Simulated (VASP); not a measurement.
Here is a VASP 6.6.1 calculation.

INCAR

```
SYSTEM = SrMg3
ALGO = Fast
EDIFF = 1E-7
EDIFFG = -0.01
ENCUT = 600
GGA = PE
IBRION = 2
ISIF = 3
ISMEAR = -1
LASPH = .True.
LCHARG = .False.
LREAL = .False.
LWAVE = .False.
NELM = 60
NSW = 40
PREC = Accurate
SIGMA = 0.05
```

File KPOINTS:

```
k-points
0
Gamma
  6 4 3
  0 0 0
```

POSCAR

```
SrMg3
1.0
    3.4819150000      0.0000000000      0.0000000000
    0.0000000000      5.4448420000      0.0000000000
    0.0000000000      0.0000000000      6.3034160000
Sr Mg
1 3
Direct
    0.5000000000      0.0000000000      0.1617390000
    0.5000000000      0.5000000000      0.8085480000
    0.0000000000      0.5000000000      0.3733820000
    0.0000000000      0.0000000000      0.6563310000
```

Potentials or basis: VASP PAW PBE potentials, release 54 (Sr_sv, Mg).

Command:

```console
$ cat potpaw_PBE.54/Sr_sv/POTCAR potpaw_PBE.54/Mg/POTCAR > POTCAR
$ mpirun -np 1 vasp_std > vasp.out
```

Estimate the space group after relaxing (to 0.05 Å).

Pmm2 (No. 25).

Predict the relaxed cell.

a = 3.680 Å, b = 5.288 Å, c = 6.278 Å, α = 90.00°, β = 90.00°, γ = 90.00°.

What does it give for the relaxed volume?

30.54 Å³/atom.

Forces in eV/Å, atoms in the order of the input:
```
Sr   0.000  0.000  0.002
Mg   0.000  0.000 -0.006
Mg   0.000  0.000  0.008
Mg   0.000  0.000 -0.004
```

Cost: the PBE cell relaxation behind this (4 atoms in its input) took 13 min (wall time) on one MPI rank of Intel Xeon Platinum 8259CL (Skylake/Cascade Lake). The host was shared with other jobs, which can slow a run.
